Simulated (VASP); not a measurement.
# SrCd (Pm-3m) in VASP: a series of runs

SrCd is run at these levels: PBEsol; tasks: single point, relaxation of cell and atoms.

Everything below comes from runs of VASP 6.6.1. Logs are shortened: lines on timing, memory, paths and dates and some standing lists are left out, and cuts for length are marked.

**1. The cell of the first run**

It takes space group Pm-3m (No. 221, cubic). Conventional cell: a = 3.980 Å, b = 3.980 Å, c = 3.980 Å, α = 90.00°, β = 90.00°, γ = 90.00°. Within 4.5 Å of Sr (site symmetry m-3m) lie 8 Cd at 3.45 Å and 6 Sr at 3.98 Å. Within 4.5 Å of Cd (site symmetry m-3m) lie 8 Sr at 3.45 Å and 6 Cd at 3.98 Å.

**2. Single point, PBEsol**

Contents of INCAR:

```
  PREC = Accurate
  ENCUT = 520
  EDIFF = 1E-6
  ISMEAR = 0
  SIGMA = 0.1
  LREAL = F
  LASPH = T
  NELM = 100
  ALGO = Normal
  ISIF = 2
  LWAVE = F
  LCHARG = F
  GGA = PS
  NBANDS = 18
```

Contents of KPOINTS:

```
regular mesh
0
Gamma
  10 10 10
```

Contents of POSCAR:

```
SrCd
1.0
    3.9797979642      0.0000000000      0.0000000000
    0.0000000000      3.9797979642      0.0000000000
    0.0000000000      0.0000000000      3.9797979642
Sr Cd
1 1
Direct
    0.5000000000      0.5000000000      0.5000000000
    0.0000000000      0.0000000000      0.0000000000
```

Potentials or basis: VASP PAW PBE potentials, release 64 (Sr_sv, Cd).

On the command line:

```
cat potpaw_PBE.64/Sr_sv/POTCAR potpaw_PBE.64/Cd/POTCAR > POTCAR
mpirun -np 1 vasp_std > vasp.out
```

OUTCAR:

```text
PREC = Accurate
   ENCUT = 520
   EDIFF = 1E-6
   ISMEAR = 0
   LREAL = F
   LASPH = T
   NELM = 100
   ISIF = 2
   GGA = PS

 ion  position               nearest neighbor table
   1  0.500  0.500  0.500-   2 3.45   2 3.45   2 3.45   2 3.45   2 3.45   2 3.45   2 3.45   2 3.45

   2  0.000  0.000  0.000-   1 3.45   1 3.45   1 3.45   1 3.45   1 3.45   1 3.45   1 3.45   1 3.45

  LATTYP: Found a simple cubic cell.
 ALAT       =     3.9797979642

  Lattice vectors:

 A1 = (   3.9797979642,   0.0000000000,   0.0000000000)
 A2 = (   0.0000000000,   3.9797979642,   0.0000000000)
 A3 = (   0.0000000000,   0.0000000000,   3.9797979642)

Analysis of symmetry for initial positions (statically):
=====================================================================
 Subroutine PRICEL returns:
 Original cell was already a primitive cell.

 Routine SETGRP: Setting up the symmetry group for a
 simple cubic supercell.

 Subroutine GETGRP returns: Found 48 space group operations
 (whereof 48 operations were pure point group operations)
 out of a pool of 48 trial point group operations.

The static configuration has the point symmetry O_h .

Analysis of symmetry for dynamics (positions and initial velocities):
=====================================================================
 Subroutine PRICEL returns:
 Original cell was already a primitive cell.

 Routine SETGRP: Setting up the symmetry group for a
 simple cubic supercell.

 Subroutine GETGRP returns: Found 48 space group operations
 (whereof 48 operations were pure point group operations)
 out of a pool of 48 trial point group operations.

The dynamic configuration has the point symmetry O_h .

 Subroutine INISYM returns: Found 48 space group operations
 (whereof 48 operations are pure point group operations),
 and found     1 'primitive' translations

----------------------------------------------------------------------------------------

                                     Primitive cell

  volume of cell :      63.0352

  direct lattice vectors                    reciprocal lattice vectors
     3.979797964  0.000000000  0.000000000     0.251269037  0.000000000  0.000000000
     0.000000000  3.979797964  0.000000000     0.000000000  0.251269037  0.000000000
     0.000000000  0.000000000  3.979797964     0.000000000  0.000000000  0.251269037

  length of vectors
     3.979797964  3.979797964  3.979797964     0.251269037  0.251269037  0.251269037

  position of ions in fractional coordinates (direct lattice)
     0.500000000  0.500000000  0.500000000
     0.000000000  0.000000000  0.000000000

  ion indices of the primitive-cell ions
   primitive index   ion index
                 1           1
                 2           2

----------------------------------------------------------------------------------------

 KPOINTS: regular mesh

Automatic generation of k-mesh.
 Grid dimensions read from file:
 generate k-points for:   10   10   10

 Generating k-lattice:

  Cartesian coordinates                     Fractional coordinates (reciprocal lattice)
     0.025126904  0.000000000  0.000000000     0.100000000  0.000000000  0.000000000
     0.000000000  0.025126904  0.000000000     0.000000000  0.100000000  0.000000000
     0.000000000  0.000000000  0.025126904     0.000000000  0.000000000  0.100000000

  Length of vectors
     0.025126904  0.025126904  0.025126904

  Shift w.r.t. Gamma in fractional coordinates (k-lattice)
     0.000000000  0.000000000  0.000000000

 Subroutine IBZKPT returns following result:
 ===========================================

 Found     56 irreducible k-points:

 Following reciprocal coordinates:
            Coordinates               Weight
  0.000000  0.000000  0.000000      1.000000
  0.100000  0.000000  0.000000      6.000000
  0.200000  0.000000  0.000000      6.000000
  0.300000  0.000000  0.000000      6.000000
  0.400000  0.000000  0.000000      6.000000
  0.500000  0.000000  0.000000      3.000000
[... 16 lines left out ...]
  0.200000  0.100000  0.100000     24.000000
  0.300000  0.100000  0.100000     24.000000
 [... further k-points ...]
   k-points           NKPTS =     56   k-points in BZ     NKDIM =     56   number of bands    NBANDS=     18
   number of dos      NEDOS =    301   number of ions     NIONS =      2
   total plane-waves  NPLWV =  27000
   dimension x,y,z NGX =    30 NGY =   30 NGZ =   30
   dimension x,y,z NGXF=    60 NGYF=   60 NGZF=   60
   ions per type =               1   1
   NGX,Y,Z   is equivalent  to a cutoff of  12.53, 12.53, 12.53 a.u.
   NGXF,Y,Z  is equivalent  to a cutoff of  25.06, 25.06, 25.06 a.u.
 SYSTEM =  unknown system
   PREC   = accura    normal or accurate (medium, high low for compatibility)
   ISTART =      0    job   : 0-new  1-cont  2-samecut
   ICHARG =      2    charge: 1-file 2-atom 10-const
   ISPIN  =      1    spin polarized calculation?
   LNONCOLLINEAR =      F non collinear calculations
   LSORBIT =      F    spin-orbit coupling
   LASPH  =      T    aspherical Exc in radial PAW
   ENCUT  =  520.0 eV  38.22 Ry    6.18 a.u.   7.40  7.40  7.40*2*pi/ulx,y,z
   NELM   =    100;   NELMIN=  2; NELMDL= -5     # of ELM steps
   EDIFF  = 0.1E-05   stopping-criterion for ELM
   LREAL  =      F    real-space projection
   EDIFFG = 0.1E-04   stopping-criterion for IOM
   NSW    =      0    number of steps for IOM
   IBRION =     -1    ionic relax: 0-MD 1-quasi-New 2-CG
   NFREE  =      0    steps in history (QN), initial steepest desc. (CG)
   ISIF   =      2    stress and relaxation
   ISYM   =      2    0-nonsym 1-usesym 2-fastsym
   POTIM  = 0.5000    time-step for ionic-motion
   TEBEG  =    0.0;   TEEND  =   0.0 temperature during run
   PSTRESS=    0.0 pullay stress
   NELECT =      22.0000    total number of electrons
   NUPDOWN=      -1.0000    fix difference up-down
   EMIN   =  10.00;   EMAX   =-10.00  energy-range for DOS
   EFERMI =   0.00;   METHOD = LEGACY
   ISMEAR =     0;   SIGMA  =   0.10  broadening in eV -4-tet -1-fermi 0-gaus
   EFERMI_NEDOS =   21; number of points for ismear=-14 and -15
   IALGO  =     38    algorithm
   IMIX   =      4    mixing-type and parameters
     AMIX     =   0.40;   BMIX     =  1.00
     AMIX_MAG =   1.60;   BMIX_MAG =  1.00
  volume/ion in A,a.u.               =      31.52       212.69
  Fermi-wavevector in a.u.,A,eV,Ry     =   1.152625  2.178145 18.075944  1.328544
  Thomas-Fermi vector in A             =   2.289275
   LORBIT       =      0    0 simple, 1 ext, 2 COOP (PROOUT), +10 PAW based schemes
   GGA     = PS    functional components
   LHFCALC =     F    Hartree Fock is set to
   AEXX    =    0.0000 exact exchange contribution
   IVDW    =     0    specifies the selected vdW correction
   LEPSILON=     F    determine dielectric tensor
   LRPA    =     F    only Hartree local field effects (RPA)
 non-spin polarized calculation
 Gauss-broadening in eV      SIGMA  =   0.10
  energy-cutoff  :      520.00
  volume of cell :       63.04
 maximum number of plane-waves:      1743
 NGX is ok and might be reduce to    30
   NGX = 15   NGY = 15   NGZ = 15

 number of electron      22.0000006 magnetization

 Free energy of the ion-electron system (eV)
  ---------------------------------------------------
  ext. energy  EPLUGINS =         0.00000000
  ---------------------------------------------------
  free energy    TOTEN  =        -3.68814605 eV

  energy without entropy =       -3.68174448  energy(sigma->0) =       -3.68494526

 E-fermi :   2.2206     XC(G=0):  -9.3600

 val. band max:        2.2165453659   @ k =   0.5000   0.3000   0.3000
 cond. band min:       2.2317569995   @ k =   0.5000   0.5000   0.0000
 fundamental gap:      0.0152116336
 Fermi energy:         2.2205547967

 k-point     1 :       0.0000    0.0000    0.0000
  band No.  band energies     occupation
      1     -33.4067      2.00000
      2     -15.3649      2.00000
      3     -15.3649      2.00000
      4     -15.3649      2.00000
      5      -6.4005      2.00000
      6      -6.4005      2.00000
[... 10 lines left out ...]
     17       7.5395      0.00000
     18       7.5395      0.00000

 k-point     2 :       0.1000    0.0000    0.0000
  band No.  band energies     occupation
      1     -33.4054      2.00000
      2     -15.3896      2.00000
      3     -15.3632      2.00000
      4     -15.3632      2.00000
      5      -6.3977      2.00000
      6      -6.3831      2.00000
[... 10 lines left out ...]
     17       7.9664      0.00000
     18       7.9664      0.00000

 k-point     3 :       0.2000    0.0000    0.0000
  band No.  band energies     occupation
      1     -33.4021      2.00000
      2     -15.4532      2.00000
      3     -15.3585      2.00000
      4     -15.3585      2.00000
      5      -6.3902      2.00000
      6      -6.3374      2.00000
[... 10 lines left out ...]
     17       8.7555      0.00000
     18       8.7555      0.00000

 k-point     4 :       0.3000    0.0000    0.0000
  band No.  band energies     occupation
      1     -33.3980      2.00000
      2     -15.5303      2.00000
      3     -15.3528      2.00000
      4     -15.3528      2.00000
      5      -6.3810      2.00000
      6      -6.2813      2.00000
[... 375 lines left out ...]
      4     -15.3832      2.00000
      5      -6.3705      2.00000
      6      -6.3705      2.00000
[... 10 lines left out ...]
     17       7.9301      0.00000
     18       8.1884      0.00000

 k-point    23 :       0.2000    0.1000    0.1000
  band No.  band energies     occupation
      1     -33.3996      2.00000
      2     -15.4483      2.00000
      3     -15.3814      2.00000
      4     -15.3784      2.00000
      5      -6.3644      2.00000
      6      -6.3251      2.00000
[... 10 lines left out ...]
     17       8.5892      0.00000
     18       8.8072      0.00000

 k-point    24 :       0.3000    0.1000    0.1000
  band No.  band energies     occupation
      1     -33.3955      2.00000
      2     -15.5237      2.00000
      3     -15.3743      2.00000
      4     -15.3724      2.00000
      5      -6.3569      2.00000
      6      -6.2795      2.00000
[... 10 lines left out ...]
     17       9.0378      0.00000
     18       9.7076      0.00000

 [... further k-points ...]
[... 5 lines left out ...]
  --------------------------------------------------------------------------------------
  -------------------------------------------------------------------------------------
  Total        0.0305723      0.0305723      0.0305723     -0.0000000      0.0000000      0.0000000
  in kB        0.7770621      0.7770621      0.7770621     -0.0000000      0.0000000      0.0000000
  external PRESSURE =       0.7770621 kB  Pullay stress =       0.0000000 kB

 VOLUME and BASIS-vectors are now :
 -----------------------------------------------------------------------------
  energy-cutoff  :      520.00
  volume of cell :       63.04
      direct lattice vectors                 reciprocal lattice vectors
     3.979797964  0.000000000  0.000000000     0.251269037  0.000000000  0.000000000
     0.000000000  3.979797964  0.000000000     0.000000000  0.251269037  0.000000000
     0.000000000  0.000000000  3.979797964     0.000000000  0.000000000  0.251269037

 POSITION                                       TOTAL-FORCE (eV/Angst)
 -----------------------------------------------------------------------------------
      1.98990      1.98990      1.98990         0.000000      0.000000      0.000000
      0.00000      0.00000      0.00000         0.000000      0.000000      0.000000
 -----------------------------------------------------------------------------------
    total drift:                                0.000000      0.000000     -0.000000

  FREE ENERGIE OF THE ION-ELECTRON SYSTEM (eV)
  ---------------------------------------------------
  free  energy   TOTEN  =        -3.6881460480 eV

  energy  without entropy=       -3.6817444785  energy(sigma->0) =       -3.68494526
```

Run time: 27 s. Hardware: 1 thread of Intel Xeon Platinum 8488C (Sapphire Rapids), shared host; peak memory 0.21 GiB.

What came out:

* Free energy: -3.6881 eV
* Pressure: 0.1 GPa
* Band gap on the k mesh: zero (bands 11 and 12 overlap by 2.16 eV)

Levels at points of the mesh, in eV from the Fermi level:
```csv
k point,band 9,band 10,band 11,band 12,band 13,band 14
"(0.00, 0.00, 0.00)",-8.46,-5.87,1.34,1.34,4.09,4.09
"(0.50, 0.00, 0.00)",-8.44,-3.60,-2.45,1.74,2.28,2.28
"(0.50, 0.50, 0.00)",-8.33,-3.15,0.01,0.01,1.14,3.92
"(0.50, 0.50, 0.50)",-8.32,-0.81,-0.81,-0.81,-0.71,4.72
```

Caveat: the PAW data sets were made with another functional, which shifts forces and pressure a little.

**3. Relaxation of cell and atoms, PBEsol**

This run uses another cell than the first one, of 32.07 Å³/atom.

Contents of INCAR:

```
ALGO = Normal
EDIFF = 1E-7
EDIFFG = -0.005
ENCUT = 600
GGA = PS
IBRION = 2
ISIF = 3
ISMEAR = 0
LASPH = True
LCHARG = False
LREAL = False
LWAVE = False
NELM = 100
NSW = 100
PREC = Accurate
SIGMA = 0.1
```

Contents of KPOINTS:

```
k-points
0
Gamma
  10 10 10
```

Contents of POSCAR:

```
SrCd
1.0
    4.0030000000      0.0000000000      0.0000000000
    0.0000000000      4.0030000000      0.0000000000
    0.0000000000      0.0000000000      4.0030000000
Sr Cd
1 1
Direct
    0.5000000000      0.5000000000      0.5000000000
    0.0000000000      0.0000000000      0.0000000000
```

Potentials or basis: VASP PAW PBE potentials, release 64 (Sr_sv, Cd).

On the command line:

```
cat potpaw_PBE.64/Sr_sv/POTCAR potpaw_PBE.64/Cd/POTCAR > POTCAR
mpirun -np 1 vasp_std > vasp.out
```

It took 46 s on 1 thread of Intel Xeon Platinum 8488C (Sapphire Rapids), shared host; peak memory 0.23 GiB.

Results (log left out):

- Free energy: -3.6882 eV
- Relaxed volume: 31.57 Å³/atom
- Relaxed cell: a = 3.982 Å, b = 3.982 Å, c = 3.982 Å, α = 90.00°, β = 90.00°, γ = 90.00°
- Space group after relaxing (to 0.1 Å): Pm-3m (No. 221)
- Energy gained by relaxing: 0.7 meV/atom
- Ionic steps: 3
- Pressure after relaxing: 0.0 GPa
- Band gap on the k mesh: zero (bands 11 and 12 overlap by 2.15 eV)

The path:
| step | energy change (eV) | largest force (eV/Å) | pressure (GPa) | volume (Å³) |
| --- | --- | --- | --- | --- |
| 1 | 0.0000 | 0.0000 | -0.43 | 64.14 |
| 2 | -0.0013 | 0.0000 | -0.10 | 63.35 |
| 3 | -0.0014 | 0.0000 | -0.01 | 63.14 |

Final structure:
```yaml
crystal:
  lattice:
    - [3.98197, 0.00000, 0.00000]
    - [0.00000, 3.98197, 0.00000]
    - [0.00000, 0.00000, 3.98197]
  atoms:
    - { symbol: Sr, position: [0.50000, 0.50000, 0.50000] }
    - { symbol: Cd, position: [0.00000, 0.00000, 0.00000] }
```

Levels at points of the mesh, in eV from the Fermi level:
| k point | band 8 | band 9 | band 10 | band 11 | band 12 | band 13 | band 14 | band 15 |
| --- | --- | --- | --- | --- | --- | --- | --- | --- |
| (0.00, 0.00, 0.00) | -8.46 | -8.46 | -5.87 | 1.34 | 1.34 | 4.09 | 4.09 | 4.09 |
| (0.50, 0.00, 0.00) | -8.45 | -8.44 | -3.60 | -2.45 | 1.74 | 2.28 | 2.28 | 5.36 |
| (0.50, 0.50, 0.00) | -8.53 | -8.33 | -3.15 | 0.01 | 0.01 | 1.14 | 3.92 | 3.92 |
| (0.50, 0.50, 0.50) | -8.32 | -8.32 | -0.81 | -0.81 | -0.81 | -0.72 | 4.71 | 4.71 |

Caveat: the PAW data sets were made with another functional, which shifts forces and pressure a little.
